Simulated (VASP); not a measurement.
# SiC2N4 (Pn-3m) in VASP: relaxation of the atoms with PBEsol

Aim: the relaxation of the atoms of SiC2N4 with PBEsol.

Program: VASP 6.6.1. These are calculated values, not measurements. Logs are shortened: lines on timing, memory, paths and dates and some standing lists are left out, and cuts for length are marked.

**1. The cell of the first run**

Symmetry: Pn-3m, No. 224, cubic system. The conventional cell has a = 6.735 Å, b = 6.735 Å, c = 6.735 Å, α = 90.00°, β = 90.00°, γ = 90.00°. Si (site symmetry -43m) has 4 N at 1.70 Å within 2.3 Å. Within 1.6 Å of C (site symmetry -3m) lie 2 N at 1.22 Å. Within 1.6 Å of N (site symmetry 3m) lie 1 C at 1.22 Å.

**2. Relaxation of the atoms, PBEsol (21.82 Å³/atom)**

INCAR reads:

```
SYSTEM = SiC2N4
PREC = Accurate
ENCUT = 520
EDIFF = 1E-6
ISMEAR = 0
SIGMA = 0.02
LREAL = .FALSE.
LASPH = .TRUE.
NELM = 60
ALGO = Normal
ISIF = 2
LWAVE = .FALSE.
LCHARG = .FALSE.
GGA = PS
IBRION = 2
NSW = 50
EDIFFG = -0.01
KPAR = 4
```

KPOINTS reads:

```
Automatic mesh
0
G
  4 4 4
  0 0 0
```

POSCAR reads:

```
SiC2N4
1.0
    6.7350707970      0.0000000000      0.0000000000
    0.0000000000      6.7350707970      0.0000000000
    0.0000000000      0.0000000000      6.7350707970
Si C N
2 4 8
Direct
    0.5000000000      0.5000000000      0.5000000000
    0.0000000000      0.0000000000      0.0000000000
    0.7500000000      0.2500000000      0.2500000000
    0.2500000000      0.2500000000      0.7500000000
    0.7500000000      0.7500000000      0.7500000000
    0.2500000000      0.7500000000      0.2500000000
    0.1455236464      0.8544763536      0.1455236464
    0.6455236464      0.6455236464      0.6455236464
    0.8544763536      0.8544763536      0.8544763536
    0.3544763536      0.6455236464      0.3544763536
    0.3544763536      0.3544763536      0.6455236464
    0.6455236464      0.3544763536      0.3544763536
    0.1455236464      0.1455236464      0.8544763536
    0.8544763536      0.1455236464      0.1455236464
```

Potentials or basis: VASP PAW PBE potentials, release 64 (Si, C, N).

On the command line:

```sh
$ cat potpaw_PBE.64/Si/POTCAR potpaw_PBE.64/C/POTCAR potpaw_PBE.64/N/POTCAR > POTCAR
$ mpirun -np 4 vasp_std > vasp.out
```

OUTCAR:

```text
SYSTEM = SiC2N4
   PREC = Accurate
   ENCUT = 520
   EDIFF = 1E-6
   ISMEAR = 0
   LREAL = .FALSE.
   LASPH = .TRUE.
   NELM = 60
   ISIF = 2
   GGA = PS
   IBRION = 2
   NSW = 50
   EDIFFG = -0.01

 ion  position               nearest neighbor table
   1  0.500  0.500  0.500-   8 1.70  10 1.70  11 1.70  12 1.70
   2  0.000  0.000  0.000-   7 1.70   9 1.70  13 1.70  14 1.70
   3  0.750  0.250  0.250-  12 1.22  14 1.22
   4  0.250  0.250  0.750-  11 1.22  13 1.22
   5  0.750  0.750  0.750-   8 1.22   9 1.22
   6  0.250  0.750  0.250-   7 1.22  10 1.22
   7  0.146  0.854  0.146-   6 1.22   2 1.70
   8  0.646  0.646  0.646-   5 1.22   1 1.70
   9  0.854  0.854  0.854-   5 1.22   2 1.70
  10  0.354  0.646  0.354-   6 1.22   1 1.70
  11  0.354  0.354  0.646-   4 1.22   1 1.70
  12  0.646  0.354  0.354-   3 1.22   1 1.70
  13  0.146  0.146  0.854-   4 1.22   2 1.70
  14  0.854  0.146  0.146-   3 1.22   2 1.70

  LATTYP: Found a simple cubic cell.
 ALAT       =     6.7350707970

  Lattice vectors:

 A1 = (   6.7350707970,   0.0000000000,   0.0000000000)
 A2 = (   0.0000000000,   6.7350707970,   0.0000000000)
 A3 = (   0.0000000000,   0.0000000000,   6.7350707970)

Analysis of symmetry for initial positions (statically):
=====================================================================
 Subroutine PRICEL returns:
 Original cell was already a primitive cell.

 Routine SETGRP: Setting up the symmetry group for a
 simple cubic supercell.

 Subroutine GETGRP returns: Found 48 space group operations
 (whereof 24 operations were pure point group operations)
 out of a pool of 48 trial point group operations.

The static configuration has the point symmetry T_d .
 The point group associated with its full space group is O_h .

Analysis of symmetry for dynamics (positions and initial velocities):
=====================================================================
 Subroutine PRICEL returns:
 Original cell was already a primitive cell.

 Routine SETGRP: Setting up the symmetry group for a
 simple cubic supercell.

 Subroutine GETGRP returns: Found 48 space group operations
 (whereof 24 operations were pure point group operations)
 out of a pool of 48 trial point group operations.

The dynamic configuration has the point symmetry T_d .
 The point group associated with its full space group is O_h .

 Subroutine INISYM returns: Found 48 space group operations
 (whereof 24 operations are pure point group operations),
 and found     1 'primitive' translations

----------------------------------------------------------------------------------------

                                     Primitive cell

  volume of cell :     305.5107

  direct lattice vectors                    reciprocal lattice vectors
     6.735070797  0.000000000  0.000000000     0.148476539  0.000000000  0.000000000
     0.000000000  6.735070797  0.000000000     0.000000000  0.148476539  0.000000000
     0.000000000  0.000000000  6.735070797     0.000000000  0.000000000  0.148476539

  length of vectors
     6.735070797  6.735070797  6.735070797     0.148476539  0.148476539  0.148476539

  position of ions in fractional coordinates (direct lattice)
     0.500000000  0.500000000  0.500000000
     0.000000000  0.000000000  0.000000000
     0.750000000  0.250000000  0.250000000
     0.250000000  0.250000000  0.750000000
     0.750000000  0.750000000  0.750000000
     0.250000000  0.750000000  0.250000000
     0.145523646  0.854476354  0.145523646
     0.645523646  0.645523646  0.645523646
     0.854476354  0.854476354  0.854476354
     0.354476354  0.645523646  0.354476354
     0.354476354  0.354476354  0.645523646
     0.645523646  0.354476354  0.354476354
     0.145523646  0.145523646  0.854476354
     0.854476354  0.145523646  0.145523646

  ion indices of the primitive-cell ions
   primitive index   ion index
                 1           1
                 2           2
                 3           3
                 4           4
                 5           5
                 6           6
                 7           7
                 8           8
                 9           9
                10          10
                11          11
                12          12
                13          13
                14          14

----------------------------------------------------------------------------------------

 KPOINTS: Automatic mesh

Automatic generation of k-mesh.
 Grid dimensions read from file:
 generate k-points for:    4    4    4

 Generating k-lattice:

  Cartesian coordinates                     Fractional coordinates (reciprocal lattice)
     0.037119135  0.000000000  0.000000000     0.250000000  0.000000000  0.000000000
     0.000000000  0.037119135  0.000000000     0.000000000  0.250000000  0.000000000
     0.000000000  0.000000000  0.037119135     0.000000000  0.000000000  0.250000000

  Length of vectors
     0.037119135  0.037119135  0.037119135

  Shift w.r.t. Gamma in fractional coordinates (k-lattice)
     0.000000000  0.000000000  0.000000000

 Subroutine IBZKPT returns following result:
 ===========================================

 Found     10 irreducible k-points:

 Following reciprocal coordinates:
            Coordinates               Weight
  0.000000  0.000000  0.000000      1.000000
  0.250000  0.000000  0.000000      6.000000
  0.500000  0.000000  0.000000      3.000000
  0.250000  0.250000  0.000000     12.000000
  0.500000  0.250000  0.000000     12.000000
  0.500000  0.500000  0.000000      3.000000
  0.250000  0.250000  0.250000      8.000000
  0.500000  0.250000  0.250000     12.000000
  0.500000  0.500000  0.250000      6.000000
  0.500000  0.500000  0.500000      1.000000
   k-points           NKPTS =     10   k-points in BZ     NKDIM =     10   number of bands    NBANDS=     40
   number of dos      NEDOS =    301   number of ions     NIONS =     14
   total plane-waves  NPLWV = 125000
   dimension x,y,z NGX =    50 NGY =   50 NGZ =   50
   dimension x,y,z NGXF=   100 NGYF=  100 NGZF=  100
   ions per type =               2   4   8
   NGX,Y,Z   is equivalent  to a cutoff of  12.34, 12.34, 12.34 a.u.
   NGXF,Y,Z  is equivalent  to a cutoff of  24.68, 24.68, 24.68 a.u.
 SYSTEM =  SiC2N4
   PREC   = accura    normal or accurate (medium, high low for compatibility)
   ISTART =      0    job   : 0-new  1-cont  2-samecut
   ICHARG =      2    charge: 1-file 2-atom 10-const
   ISPIN  =      1    spin polarized calculation?
   LNONCOLLINEAR =      F non collinear calculations
   LSORBIT =      F    spin-orbit coupling
   LASPH  =      T    aspherical Exc in radial PAW
   ENCUT  =  520.0 eV  38.22 Ry    6.18 a.u.  12.52 12.52 12.52*2*pi/ulx,y,z
   NELM   =     60;   NELMIN=  2; NELMDL= -5     # of ELM steps
   EDIFF  = 0.1E-05   stopping-criterion for ELM
   LREAL  =      F    real-space projection
   EDIFFG = -.1E-01   stopping-criterion for IOM
   NSW    =     50    number of steps for IOM
   IBRION =      2    ionic relax: 0-MD 1-quasi-New 2-CG
   NFREE  =      1    steps in history (QN), initial steepest desc. (CG)
   ISIF   =      2    stress and relaxation
   ISYM   =      2    0-nonsym 1-usesym 2-fastsym
   POTIM  = 0.5000    time-step for ionic-motion
   TEBEG  =    0.0;   TEEND  =   0.0 temperature during run
   PSTRESS=    0.0 pullay stress
   NELECT =      64.0000    total number of electrons
   NUPDOWN=      -1.0000    fix difference up-down
   EMIN   =  10.00;   EMAX   =-10.00  energy-range for DOS
   EFERMI =   0.00;   METHOD = LEGACY
   ISMEAR =     0;   SIGMA  =   0.02  broadening in eV -4-tet -1-fermi 0-gaus
   EFERMI_NEDOS =   21; number of points for ismear=-14 and -15
   IALGO  =     38    algorithm
   IMIX   =      4    mixing-type and parameters
     AMIX     =   0.40;   BMIX     =  1.00
     AMIX_MAG =   1.60;   BMIX_MAG =  1.00
  volume/ion in A,a.u.               =      21.82       147.26
  Fermi-wavevector in a.u.,A,eV,Ry     =   0.972283  1.837348 12.862051  0.945334
  Thomas-Fermi vector in A             =   2.102569
   LORBIT       =      0    0 simple, 1 ext, 2 COOP (PROOUT), +10 PAW based schemes
   GGA     = PS    functional components
   LHFCALC =     F    Hartree Fock is set to
   AEXX    =    0.0000 exact exchange contribution
   IVDW    =     0    specifies the selected vdW correction
   LEPSILON=     F    determine dielectric tensor
   LRPA    =     F    only Hartree local field effects (RPA)
 conjugate gradient relaxation of ions
 non-spin polarized calculation
 Gauss-broadening in eV      SIGMA  =   0.02
  energy-cutoff  :      520.00
  volume of cell :      305.51
 maximum number of plane-waves:      8261
   NGX = 25   NGY = 25   NGZ = 25

--------------------------------------- Ionic step        1  -------------------------------------------

 number of electron      64.0000000 magnetization

 Free energy of the ion-electron system (eV)
  ---------------------------------------------------
  ext. energy  EPLUGINS =         0.00000000
  ---------------------------------------------------
  free energy    TOTEN  =      -121.67345694 eV

  energy without entropy =     -121.67345694  energy(sigma->0) =     -121.67345694

------------------------ aborting loop because EDIFF is reached ----------------------------------------

  FORCE on cell =-STRESS in cart. coord.  units (eV):
  Direction    XX          YY          ZZ          XY          YZ          ZX
  --------------------------------------------------------------------------------------
  -------------------------------------------------------------------------------------
  Total       -6.1649103     -6.1649103     -6.1649103     -0.0000000      0.0000000     -0.0000000
  in kB      -32.3303827    -32.3303827    -32.3303827     -0.0000000      0.0000000     -0.0000000
  external PRESSURE =     -32.3303827 kB  Pullay stress =       0.0000000 kB
[... 81 lines left out ...]
  energy  without entropy=     -121.5089463848  energy(sigma->0) =     -121.50894638

--------------------------------------- Ionic step        3  -------------------------------------------

 number of electron      64.0000001 magnetization

 Free energy of the ion-electron system (eV)
  ---------------------------------------------------
  ext. energy  EPLUGINS =         0.00000000
  ---------------------------------------------------
  free energy    TOTEN  =      -121.67983851 eV

  energy without entropy =     -121.67983851  energy(sigma->0) =     -121.67983851

 E-fermi :  -1.7448     XC(G=0):  -6.2631

 val. band max:       -1.9003540256   @ k =   0.0000   0.0000   0.0000
 cond. band min:       2.2596576688   @ k =   0.2500   0.2500   0.2500
 fundamental gap:      4.1600116944
 Fermi energy:        -1.7447761913

 k-point     1 :       0.0000    0.0000    0.0000
  band No.  band energies     occupation
      1     -20.0368      2.00000
      2     -19.6562      2.00000
      3     -19.6562      2.00000
      4     -19.6562      2.00000
      5     -18.6066      2.00000
      6     -17.8784      2.00000
[... 460 lines left out ...]
  FREE ENERGIE OF THE ION-ELECTRON SYSTEM (eV)
  ---------------------------------------------------
  free  energy   TOTEN  =      -121.6798385131 eV

  energy  without entropy=     -121.6798385131  energy(sigma->0) =     -121.67983851

 reached required accuracy - stopping structural energy minimisation
```

Run time: 86 s. Hardware: 4 MPI ranks of AMD EPYC 7R13 (Zen 3), shared host; peak memory 0.4 GiB.

What came out:

- Free energy: -121.6798 eV
- Energy gained by relaxing: 0.5 meV/atom
- Ionic steps: 3
- Pressure after relaxing: -2.9 GPa
- Band gap on the k mesh: 4.16 eV (least direct gap 4.17 eV)

The path:
| step | energy change (eV) | largest force (eV/Å) | pressure (GPa) |
| --- | --- | --- | --- |
| 1 | 0.0000 | 0.4486 | -3.23 |
| 2 | 0.1645 | 2.3894 | -1.23 |
| 3 | -0.0064 | 0.0007 | -2.94 |

Final structure:
```yaml
crystal:
  lattice:
    - [6.73507, 0.00000, 0.00000]
    - [0.00000, 6.73507, 0.00000]
    - [0.00000, 0.00000, 6.73507]
  atoms:
    - { symbol: Si, position: [0.50000, 0.50000, 0.50000] }
    - { symbol: Si, position: [0.00000, 0.00000, 0.00000] }
    - { symbol: C, position: [0.75000, 0.25000, 0.25000] }
    - { symbol: C, position: [0.25000, 0.25000, 0.75000] }
    - { symbol: C, position: [0.75000, 0.75000, 0.75000] }
    - { symbol: C, position: [0.25000, 0.75000, 0.25000] }
    - { symbol: N, position: [0.14583, 0.85417, 0.14583] }
    - { symbol: N, position: [0.64583, 0.64583, 0.64583] }
    - { symbol: N, position: [0.85417, 0.85417, 0.85417] }
    - { symbol: N, position: [0.35417, 0.64583, 0.35417] }
    - { symbol: N, position: [0.35417, 0.35417, 0.64583] }
    - { symbol: N, position: [0.64583, 0.35417, 0.35417] }
    - { symbol: N, position: [0.14583, 0.14583, 0.85417] }
    - { symbol: N, position: [0.85417, 0.14583, 0.14583] }
```

Caveat: the PAW data sets were made with another functional, which shifts forces and pressure a little. A k mesh can miss the band edges.
